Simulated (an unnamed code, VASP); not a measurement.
# Cross-check of BiTeBr between VASP and the unnamed code

Wanted: the spread between two codes on one cell, functional and k mesh. The cell is taken from a series of runs on this material, whose earlier steps may have relaxed, scaled, displaced or heated it; both programs get it as it stands.

Program: the unnamed code. Level of theory: plane waves, with VASP 6.6.1 beside it; LDA. Results are calculated unless marked as measured.

**1. The starting structure**

Symmetry: P3m1, No. 156, trigonal system. Conventional cell: a = 4.228 Å, b = 4.228 Å, c = 6.352 Å, α = 90.00°, β = 90.00°, γ = 120.00°. Nearest to Bi lie 3 Te at 3.00 Å and 3 Br at 3.06 Å. Nearest to Te lie 3 Bi at 3.00 Å. Nearest to Br lie 3 Bi at 3.06 Å. Farther neighbours and most contacts between anions are not listed.

Structure file:

```xyz
3
Lattice="4.2279 0.0000 0.0000 -2.1140 3.6615 0.0000 0.0000 0.0000 6.3519" Properties=species:S:1:pos:R:3 pbc="T T T"
Bi    0.0000    0.0000    0.0381
Te    0.0000    2.4410    1.7762
Br    2.1140    1.2205    4.5376
```

**2. VASP: relaxation of cell and atoms, LDA**

The relaxed volume is the usual yardstick between codes: in a stiff, nearly cubic crystal its relative difference is about their pressure difference at one cell divided by the bulk modulus.

Lines of VASP's logs that name or quote its potential files are left out.

The input, INCAR:

```
SYSTEM = BiTeBr
PREC = Accurate
ENCUT = 500
EDIFF = 1E-07
NELM = 120
ISMEAR = 0
SIGMA = 0.02
LREAL = .FALSE.
ALGO = Normal
GGA = CA
NBANDS = 20
LORBIT = 11
LWAVE = .FALSE.
LCHARG = .FALSE.
ISIF = 3
IBRION = 2
NSW = 80
EDIFFG = -0.005
LASPH = .TRUE.
GGA_COMPAT = .FALSE.
NELMIN = 4
EFERMI = MIDGAP
KPAR = 2
```

The input, POSCAR:

```
BiTeBr
1.0
    4.2279220000      0.0000000000      0.0000000000
   -2.1139610000      3.6614880000      0.0000000000
    0.0000000000      0.0000000000      6.3519270000
Bi Te Br
1 1 1
Direct
    0.0000000000      0.0000000000      0.0060046345
    0.3333333333      0.6666666667      0.2796294731
    0.6666666667      0.3333333333      0.7143657350
```

The input, KPOINTS:

```
Automatic mesh
0
Gamma
6 6 2
0 0 0
```

Potentials, in the order of the species: Bi_d, Te and Br (LDA family, release 64).

Started as:

```
mpirun -np 2 vasp_std
```

Numbers of over 12 decimals in the logs are rounded to 6 here.

Output:

```text
[banner, memory and clock lines left out]
running    2 mpi-ranks, on    1 nodes
 distrk:  each k-point on    1 cores,    2 groups
 distr:  one band on    1 cores,    1 groups

 POSCAR found type information on POSCAR BiTeBr
 POSCAR found :  3 types and       3 ions
 LDA part: xc-table for (Slater(with rela. corr.)+CA(PZ))
 , standard interpolation
 POSCAR, INCAR and KPOINTS ok, starting setup
 FFT: planning ... GRIDC
 FFT: planning ... GRID_SOFT
 FFT: planning ... GRID
 WAVECAR not read
 entering main loop
       N       E                     dE             d eps       ncg     rms          rms(c)
DAV:   1     0.228387392313E+03    0.22839E+03   -0.12518E+04   560   0.128E+03
DAV:   2     0.977583410657E+01   -0.21861E+03   -0.21077E+03   632   0.321E+02
DAV:   3    -0.113832162126E+02   -0.21159E+02   -0.20800E+02   696   0.110E+02
DAV:   4    -0.120977639754E+02   -0.71455E+00   -0.71322E+00   648   0.225E+01
DAV:   5    -0.121241413300E+02   -0.26377E-01   -0.26376E-01   796   0.436E+00    0.585E+00
DAV:   6    -0.118613993132E+02    0.26274E+00   -0.80378E-01   660   0.517E+00    0.404E+00
DAV:   7    -0.118537764872E+02    0.76228E-02   -0.19322E-01   672   0.202E+00    0.138E+00
DAV:   8    -0.118507096052E+02    0.30669E-02   -0.15986E-02   652   0.840E-01    0.464E-01
DAV:   9    -0.118506578093E+02    0.51796E-04   -0.26396E-03   656   0.328E-01    0.104E-01
DAV:  10    -0.118506313091E+02    0.26500E-04   -0.18492E-04   772   0.812E-02    0.614E-02
DAV:  11    -0.118506395507E+02   -0.82416E-05   -0.49825E-05   648   0.344E-02    0.207E-02
DAV:  12    -0.118506386450E+02    0.90570E-06   -0.39314E-06   724   0.125E-02    0.908E-03
DAV:  13    -0.118506385194E+02    0.12563E-06   -0.14318E-06   648   0.733E-03    0.160E-03
DAV:  14    -0.118506385174E+02    0.20318E-08   -0.58243E-08   400   0.178E-03
   1 F= -.11850639E+02 E0= -.11850639E+02  d E =-.118506E+02
[... from here on, the cycles between the ionic steps are left out ...]
   2 F= -.11850693E+02 E0= -.11850693E+02  d E =-.548913E-04
   3 F= -.11850720E+02 E0= -.11850720E+02  d E =-.811159E-04
   4 F= -.11850753E+02 E0= -.11850753E+02  d E =-.329632E-04
   5 F= -.11850754E+02 E0= -.11850754E+02  d E =-.347249E-04
   6 F= -.11850780E+02 E0= -.11850780E+02  d E =-.252569E-04
   7 F= -.11850809E+02 E0= -.11850809E+02  d E =-.542471E-04
   8 F= -.11850809E+02 E0= -.11850809E+02  d E =-.548777E-04
 curvature:  -3.69 expect dE=-0.483E-04 dE for cont linesearch -0.148E-06
 trial: gam=-0.03522 g(F)=  0.405E-05 g(S)=  0.906E-05 ort =-0.248E-05 (trialstep = 0.985E+00)
 search vector abs. value=  0.135E-04
 bond charge predicted
       N       E                     dE             d eps       ncg     rms          rms(c)
DAV:   1    -0.118508650902E+02   -0.55853E-04   -0.16816E-03   620   0.422E-01    0.357E-02
DAV:   2    -0.118508279295E+02    0.37161E-04   -0.85191E-05   664   0.112E-01    0.172E-02
DAV:   3    -0.118508169153E+02    0.11014E-04   -0.34664E-05   708   0.702E-02    0.496E-03
DAV:   4    -0.118508168313E+02    0.84064E-07   -0.22579E-06   652   0.114E-02    0.301E-03
DAV:   5    -0.118508167273E+02    0.10403E-06   -0.16031E-07   492   0.524E-03    0.120E-03
DAV:   6    -0.118508167249E+02    0.23169E-08   -0.83336E-08   352   0.251E-03
   9 F= -.11850817E+02 E0= -.11850817E+02  d E =-.748907E-05
 trial-energy change:   -0.000007  1 .order   -0.000008   -0.000013   -0.000002
 step:   1.1931(harm=  1.1931)  dis= 0.00030  next Energy=   -11.850817 (dE=-0.787E-05)
 reached required accuracy - stopping structural energy minimisation
```

OUTCAR, selected parts (step 2):

```text
ion  position               nearest neighbor table
   1  0.000  0.000  0.006-   2 3.00   2 3.00   2 3.00   3 3.06   3 3.06   3 3.06
   2  0.333  0.667  0.280-   1 3.00   1 3.00   1 3.00
   3  0.667  0.333  0.714-   1 3.06   1 3.06   1 3.06

  LATTYP: Found a hexagonal cell.
 ALAT       =     4.2279220000
 C/A-ratio  =     1.5023756351

 Subroutine GETGRP returns: Found  6 space group operations
 (whereof  6 operations were pure point group operations)

The static configuration has the point symmetry C_3v.

 Found     14 irreducible k-points:

   k-points           NKPTS =     14   k-points in BZ     NKDIM =     14   number of bands    NBANDS=     20

   dimension x,y,z NGX =    32 NGY =   32 NGZ =   48
   dimension x,y,z NGXF=    64 NGYF=   64 NGZF=   96

   ENCUT  =  500.0 eV  36.75 Ry    6.06 a.u.   7.71  7.71 11.58*2*pi/ulx,y,z

   NELECT =      28.0000    total number of electrons

 k-points in reciprocal lattice and weights: Automatic mesh
   0.00000000  0.00000000  0.00000000       0.014
   0.16666667  0.00000000  0.00000000       0.083
   0.33333333  0.00000000  0.00000000       0.083
   0.50000000 -0.00000000  0.00000000       0.042
   0.16666667  0.16666667  0.00000000       0.083
   0.33333333  0.16666667  0.00000000       0.167
   0.33333333  0.33333333  0.00000000       0.028
   0.00000000  0.00000000  0.50000000       0.014
   0.16666667  0.00000000  0.50000000       0.083
[...]
0.33333333  0.16666667  0.50000000       0.167
   0.33333333  0.33333333  0.50000000       0.028

 average (electrostatic) potential at core
       1-106.6270       2 -90.3626       3 -66.9943

 E-fermi :   4.7484

 k-point     1 :       0.0000    0.0000    0.0000
  band No.  band energies     occupation
    ...
     10       2.1012      2.00000
     11       2.1012      2.00000
     12       3.2468      2.00000
     13       3.4174      2.00000
     14       3.4174      2.00000
     15       5.8018      0.00000
     16       6.5549      0.00000
     17       6.5549      0.00000
     18      10.6194      0.00000
     19      11.1180      0.00000
    ...

 k-point     2 :       0.1667    0.0000    0.0000
  band No.  band energies     occupation
    ...
     10       1.5893      2.00000
     11       1.7719      2.00000
     12       3.3422      2.00000
     13       3.3805      2.00000
     14       3.8092      2.00000
     15       5.8914      0.00000
     16       6.6855      0.00000
     17       6.7566      0.00000
     18       9.8990      0.00000
     19      10.8879      0.00000
    ...

 k-point     3 :       0.3333    0.0000    0.0000
  band No.  band energies     occupation
    ...
     10       0.7434      2.00000
     11       1.2645      2.00000
     12       2.3867      2.00000
     13       3.2511      2.00000
     14       3.7481      2.00000
     15       5.8926      0.00000
     16       6.9108      0.00000
     17       7.7461      0.00000
     18       8.8339      0.00000
     19      11.5621      0.00000
    ...

  Total       -0.0118149     -0.0118149      0.0027408      0.0000000      0.0000000      0.0000000
  in kB       -0.1927611     -0.1927611      0.0447167      0.0000000      0.0000000      0.0000000
  external PRESSURE =      -0.1136018 kB  Pullay stress =       0.0000000 kB

  energy-cutoff  :      500.00
  volume of cell :       98.20
      direct lattice vectors                 reciprocal lattice vectors
     4.234285245 -0.000000000 -0.000000000     0.236167368  0.136351288 -0.000000000
    -2.117142623  3.666998733  0.000000000     0.000000000  0.272702576 -0.000000000
    -0.000000000  0.000000000  6.324534202    -0.000000000 -0.000000000  0.158114411

 POSITION                                       TOTAL-FORCE (eV/Angst)
 -----------------------------------------------------------------------------------
     -0.00000      0.00000      0.03991        -0.000000      0.000000      0.003180
     -0.00000      2.44467      1.77357        -0.000000      0.000000      0.000100
      2.11714      1.22233      4.51106         0.000000     -0.000000     -0.003280
 -----------------------------------------------------------------------------------
    total drift:                                0.000000      0.000001      0.000463

  FREE ENERGIE OF THE ION-ELECTRON SYSTEM (eV)
  ---------------------------------------------------
  free  energy   TOTEN  =       -11.8508167249 eV

  energy  without entropy=      -11.8508167249  energy(sigma->0) =      -11.85081672

 reached required accuracy - stopping structural energy minimisation

 total charge
# of ion       s       p       d       tot
------------------------------------------
    1        1.619   1.113   9.953  12.686
    2        1.411   1.931   0.027   3.369
    3        1.625   3.189   0.015   4.829
--------------------------------------------------
tot          4.655   6.233   9.995  20.883

[... 3 further parts left out ...]
```

CONTCAR:

```
BiTeBr
   1.00000000000000
     4.2342852453222326   -0.0000000000000000   -0.0000000000000000
    -2.1171426226611163    3.6669987327437079    0.0000000000000000
    -0.0000000000000000    0.0000000000000000    6.3245342019075546
  Bi              Te              Br
     1     1     1
Direct
     0.0000000000000000    0.0000000000000000    0.0063102125923924
     0.3333333332999970    0.6666666667000030    0.2804267183222804
     0.6666666667000030    0.3333333332999970    0.7132629116853321
```

**3. The unnamed code: relaxation of cell and atoms, LDA**

The unnamed code runs on its default PAW (the set named soft_2) files.

The same cell, functional (in two slightly different forms), mesh and smearing now go to the unnamed code.

The input, input.yaml:

```yaml
crystal:
  lattice:
    - [4.2279220045, 0.0, 0.0]
    - [-2.1139610022, 3.6614878611, 0.0]
    - [0.0, 0.0, 6.3519265186]
  atoms:
    - { symbol: Bi, position: [0.0, 0.0, 0.0060047032] }
    - { symbol: Te, position: [0.3333333333, 0.6666666667, 0.2796295437] }
    - { symbol: Br, position: [0.6666666667, 0.3333333333, 0.7143657531] }
kpoints:
  mp_grid: { grid: [6, 6, 2] }
hamiltonian:
  xc: lda
scf:
  occupations: { method: gaussian, width: 0.02 }
output:
  forces: true
  stress: true
  eigenvalues: true
basis:
  ecutwfc: 260.0
relax:
  adjacent_minimum: "off"
  f_tol: 0.005
  max_steps: 80
  cell: { stress_tol: 0.05 }
```

Started as:

```
dft run input.yaml --threads 8 --pin off --max-ram 14336MiB --backend cpu --events-out ev --progress --plain --runs-dir out
```

Output:

```text
Warning: basis.ecutwfc = 260 eV is below the records' recommended 420 eV, and the density's cutoff is lower with it unless basis.ecutrho_ratio is high enough to keep the records' density cutoff: compare with a run at a higher cutoff
Engine: dft, aarch64-unknown-linux-gnu
Pseudopotentials: kind: paw
Pseudopotential: Bi, paw, valence charge 15, recommended cutoff 420 eV (normal), Bi.paw
Pseudopotential: Te, paw, valence charge 16, recommended cutoff 420 eV (normal), Te.paw
Pseudopotential: Br, paw, valence charge 7, recommended cutoff 420 eV (normal), Br.paw
Functional definition: SPW92
  exchange = slater_x
  correlation = pw_c
Crystal: 3 atoms, lattice volume = 98.331 Å³
Basis set: ecut = 260 eV, 929 PW (Γ)
Bands: 23, of which v1, the nominal top of the filled ones, is band 19 counted from 1 (18 counted from 0)
Symmetry: 6 space group operations
Space group: P3m1 (ITA 156), of the structure as read, at distance tolerance 4.6e-5 Å
k-points: 14 of 72 (time reversal used)
Non-local potential: Bi, projectors of the file, l = 0: 2, l = 1: 2, l = 2: 2, l = 3: 2
Non-local potential: Te, projectors of the file, l = 0: 2, l = 1: 2, l = 2: 2, l = 3: 2
Non-local potential: Br, projectors of the file, l = 0: 2, l = 1: 2, l = 2: 2
PAW form: soft (Blöchl's): semilocal exchange-correlation on the pseudo side does not see the compensation charge
PAW frozen core: Bi, regenerated for the run's functional, and the local potential with it (the file was generated under x = pbe(κ = 0.804, μ = 0.219515), c = pbe(β = 0.066725))
PAW frozen core: Te, regenerated for the run's functional, and the local potential with it (the file was generated under x = pbe(κ = 0.804, μ = 0.219515), c = pbe(β = 0.066725))
PAW frozen core: Br, regenerated for the run's functional, and the local potential with it (the file was generated under x = pbe(κ = 0.804, μ = 0.219515), c = pbe(β = 0.066725))
PAW one-centre angular grid: Bi, 590 points (default); XC on 64 Gauss nodes
PAW one-centre angular grid: Te, 590 points (default); XC on 64 Gauss nodes
PAW one-centre angular grid: Br, 110 points (default); XC on 64 Gauss nodes
Initial density: superposition of atomic densities (neutral atoms: chi_scale 0, normalization atom), corrected by the library's trained network
Initial wavefunctions: pseudopotential atomic-orbital guess
Functional: x = slater, c = lda
SCF iter   1: F=—  HF=-21607.064706 eV  |F-HF|=—  |Δ(HF+E_count)|=         —  Δρ=9.78e-3  dr2=3.60e-2  ethr=1.77e-3  ⟨swp⟩=7.1  Hψ=1650  notcnv=0
preconditioner: auto → Resta (q_TF=auto, 2.328 Å⁻¹)  ε∞=4.1  [insulator: Δε(μ)=0.941 eV  Ē_g=8.977 eV  σ=0.020 eV  W_gap=1.00  n_scr=22 (ndim 8)  ℏωp=15.9 eV  f_vac=0.033  D(μ)=0.00/eV (n_scr^D=0)  ε∞_Penn≈4.1]
SCF iter   2: F=—  HF=-21607.039762 eV  |F-HF|=—  |Δ(HF+E_count)|=   2.49e-2  Δρ=4.25e-3  dr2=6.48e-3  ethr=9.47e-5  ⟨swp⟩=2.0  Hψ=756  notcnv=0
SCF iter   3: F=—  HF=-21607.036890 eV  |F-HF|=—  |Δ(HF+E_count)|=   2.87e-3  Δρ=8.35e-4  dr2=4.48e-4  ethr=1.71e-5  ⟨swp⟩=2.0  Hψ=639  notcnv=0
SCF iter   4: F=—  HF=-21607.036818 eV  |F-HF|=—  |Δ(HF+E_count)|=   7.20e-5  Δρ=2.44e-4  dr2=5.44e-5  ethr=1.18e-6  ⟨swp⟩=2.2  Hψ=424  notcnv=0
SCF iter   5: F=—  HF=-21607.036806 eV  |F-HF|=—  |Δ(HF+E_count)|=   1.20e-5  Δρ=4.41e-5  dr2=3.17e-6  ethr=1.43e-7  ⟨swp⟩=2.1  Hψ=407  notcnv=0
SCF iter   6: F=—  HF=-21607.036807 eV  |F-HF|=—  |Δ(HF+E_count)|=   4.99e-7  Δρ=1.35e-5  dr2=4.76e-7  ethr=8.36e-9  ⟨swp⟩=2.4  Hψ=512  notcnv=0
SCF iter   7: F=-21607.036807 eV  HF=-21607.036807 eV  |F-HF|=7.57e-10  |Δ(HF+E_count)|=   1.80e-8  Δρ=4.00e-6  dr2=2.73e-8  ethr=2.63e-10  ⟨swp⟩=5.9  Hψ=1360  notcnv=0
SCF 1 converged in 7 iterations: F = -21607.036807 eV  dr2 = 2.73e-8
  greatest PAW one-centre occupation: 1.006 electrons in one spin orbital (limit 2), on the Te atom at site 1 (counted from 0), in its partial waves of l = 2
relax step   1: F+E_penalty+E_count = -21607.03680696 eV  Δ(F+E_penalty+E_count) = +0.000e0 eV  max|allowed force component| = 1.468e-4 eV/Å  Δτ_max = 0.0000 Å  P = -0.004 GPa  Ω = 98.331 Å³  (7 SCF iters, dr2 threshold 1.00e-7 eV, accepted)
Initial density: handed on by an earlier stage of this run
Initial wavefunctions: pseudopotential atomic-orbital guess (no wavefunctions were taken with the density)
iter 1 solved again at ethr=2.71e-7 eV; its pass at ethr=3.10e-3 eV (dr2=1.03e-4 eV) is discarded
SCF iter   1: F=—  HF=-21607.036804 eV  |F-HF|=—  |Δ(HF+E_count)|=         —  Δρ=4.16e-6  dr2=2.89e-8  ethr=2.71e-7  ⟨swp⟩=3.9  Hψ=2527  notcnv=0
eigensolver tolerance schedule: the retry pair's looser diagonalisation over-reported the residual by 3563.57 of it (diagonalisation noise at 0.45 of the residual, at the tolerance the schedule requests for it); recorded, not acted on — ethr = c·dr2/N_el stays at c = 1.0e-1
preconditioner: auto → Resta (q_TF=auto, 2.328 Å⁻¹)  ε∞=4.1  [insulator: Δε(μ)=0.949 eV  Ē_g=8.982 eV  σ=0.020 eV  W_gap=1.00  n_scr=22 (ndim 8)  ℏωp=15.9 eV  f_vac=0.028  D(μ)=0.00/eV (n_scr^D=0)  ε∞_Penn≈4.1]
SCF iter   2: F=—  HF=-21607.036807 eV  |F-HF|=—  |Δ(HF+E_count)|=   2.61e-6  Δρ=2.35e-6  dr2=1.11e-8  ethr=7.60e-11  ⟨swp⟩=3.1  Hψ=736  notcnv=0
SCF iter   3: F=—  HF=-21607.036807 eV  |F-HF|=—  |Δ(HF+E_count)|=   3.38e-9  Δρ=1.09e-6  dr2=2.51e-9  ethr=2.93e-11  ⟨swp⟩=2.4  Hψ=475  notcnv=0
SCF iter   4: F=—  HF=-21607.036807 eV  |F-HF|=—  |Δ(HF+E_count)|=  6.48e-10  Δρ=3.00e-7  dr2=1.84e-10  ethr=6.61e-12  ⟨swp⟩=2.0  Hψ=411  notcnv=0
SCF iter   5: F=-21607.036807 eV  HF=-21607.036807 eV  |F-HF|=1.46e-11  |Δ(HF+E_count)|=  1.82e-11  Δρ=1.26e-7  dr2=2.15e-11  ethr=1.00e-12  ⟨swp⟩=5.5  Hψ=1598  notcnv=0
SCF 2 converged in 5 iterations: F = -21607.036807 eV  dr2 = 2.15e-11
relax step   2: F+E_penalty+E_count = -21607.03680697 eV  Δ(F+E_penalty+E_count) = -4.147e-9 eV  max|allowed force component| = 1.521e-4 eV/Å  Δτ_max = 0.0000 Å  P = -0.004 GPa  Ω = 98.331 Å³  stress off target by 4.72e-2 GPa  SCF on the basis re-selected at this cell (its energy is not comparable with the rows above)  (5 SCF iters)
basis re-selected at this cell: Δ(F+E_penalty+E_count) = -4.147e-9 eV, ΔP = -0.000 GPa vs the last step (what re-selecting the basis moved, of the pressure what is left beyond the Pulay correction that the steps carried, after the strain that the cell walked since its last selection, with what the two solves' SCF thresholds leave and, on support functions, any second-order correction that the steps lacked; it is no m [...]
SCF converged after 5 iterations
Free energy (F): -21607.036807 eV
Harris-Foulkes:  -21607.036807 eV  (|F-HF|=1.46e-11)
Internal energy: -21607.036807 eV  (E = F + TS)
E sigma→0 (E₀):  -21607.036807 eV
Fermi energy:    7.409809 eV
--- Per-component energies (eV) ---
  E_band       = -427.597083
  E_kinetic    = 626.094258
  E_local      = -3463.804006  (includes V_loc(G=0)·N_el)
  E_nonlocal   = 325.688799
  E_hartree    = 1562.526189
  E_xc         = -537.612071
  E_vxc        = -356.792898  (∫ρ·V_xc dr)
  E_paw        = -17021.707174  (= ΣΔE_a)
  E_vpaw       = -683.827140  (= ΣTr[D̂ρ^β])
  E_aug_tail   = -0.008320  (compensation charges beyond the density's cutoff)
  E_ewald      = -3099.094770
  E_core_change = 0.880288  (= ΣΔE_core)
  E_smearing   = -0.000000  (= −TS)
  E_closure    = 0.000000  (closes the sum)
  Σ components = -21607.036807   (vs F -21607.036807, Δ=0.00e0)
--- Forces (eV/Å), atoms counted from 1 ---
  atom   1  Bi    -0.00000000     0.00000000     0.00014332
  atom   2  Te    -0.00000000     0.00000000    -0.00001082
  atom   3  Br     0.00000000    -0.00000000     0.00029125
  max |Σ_I F_I| component: 4.24e-4 eV/Å
--- Stress (GPa, compression-positive) ---
        0.016984       0.000000       0.000000
        0.000000       0.016984      -0.000000
        0.000000      -0.000000      -0.047230
  P = ⅓ Tr σ = -0.0044 GPa (-0.044 kbar)
--- Band table (eV; the first three rows and the last of 14) ---
  k-point 0: bands = [... 15 lower, 4.7649, 5.9081, 6.1221, 6.1221, 8.5106, 9.2533, 9.2533, 13.2738]
  k-point 1: bands = [... 15 lower, 4.7263, 6.2955, 6.2955, 6.9352, 7.8845, 8.8693, 8.8693, 12.5931]
  k-point 2: bands = [... 15 lower, 4.4446, 5.9974, 6.0706, 6.4583, 8.5875, 9.3976, 9.4574, 12.6106]
  k-point 13: bands = [... 15 lower, 2.8628, 5.6085, 6.0663, 6.3719, 8.7521, 9.6840, 10.1307, 13.8726]
--- Relaxed structure (1 steps of the walk, 1 accepted, 1 SCFs on fresh bases) ---
  F+E_penalty+E_count = -21607.03680697 eV   max|allowed force component| = 1.521e-4 eV/Å   (the final SCF, on the basis selected at the relaxed cell)
  cell:  # Å, volume = 98.3309 Å³
    - [4.227922, -2.8867652993559373e-11, 0.0]
    - [-2.113961, 3.661488, 0.0]
    - [0.0, 0.0, 6.3519265186]
  atoms:
    - { symbol: Bi, position: [0.0, 0.0, 0.0060047] }
    - { symbol: Te, position: [0.333333, 0.666667, 0.279630] }
    - { symbol: Br, position: [0.666667, 0.333333, 0.714366] }
```

Run time: 1.5 s. Hardware: 8 threads of Arm Neoverse V1, shared host; peak memory 0.42 GiB.

The column dr2 measures how far the density is from self-consistency, as an energy; F and HF (Harris–Foulkes) agree once it is small.

**4. Side by side**

Known differences besides the potentials themselves: the two LDA forms differ slightly; the data sets hold 38 valence electrons in the unnamed code (on its default PAW (the set named soft_2) files) and 28 in VASP; the cutoff is 260 eV in the unnamed code and 500 eV in VASP; VASP's log shows a relativistic correction to its local exchange, the unnamed code's none; the unnamed code adds a Pulay correction to the stress that steers its cell, VASP none; the unnamed code's log warns that its cutoff lies below the recommended one. Total energies have different zeros and are not compared.

The two programs side by side:

| quantity | unnamed code | VASP | difference |
| --- | --- | --- | --- |
| volume (Å³) | 98.33 | 98.20 | +0.13 % |
| edge a after relaxation, in the typed setting (Å) | 4.228 | 4.234 | -0.15 % |
| edge c after relaxation, in the typed setting (Å) | 6.352 | 6.324 | +0.43 % |

(Continued in part 2 of 2.)

[Lines on the potential files, build, host, timing and source positions are cut from VASP's logs without a mark.]

[Logs are printed without paths, hosts, clocks, repeated set-up lines and the standing remarks that a program may print on its own settings, such as how far it seeks lower states.]

[Hosts, paths, dates, database ids (printed as entryN), source tags and the programs' standing remarks are cut or masked in the printed files.]

[VASP runs that did not converge can be left out without a line of their own.]
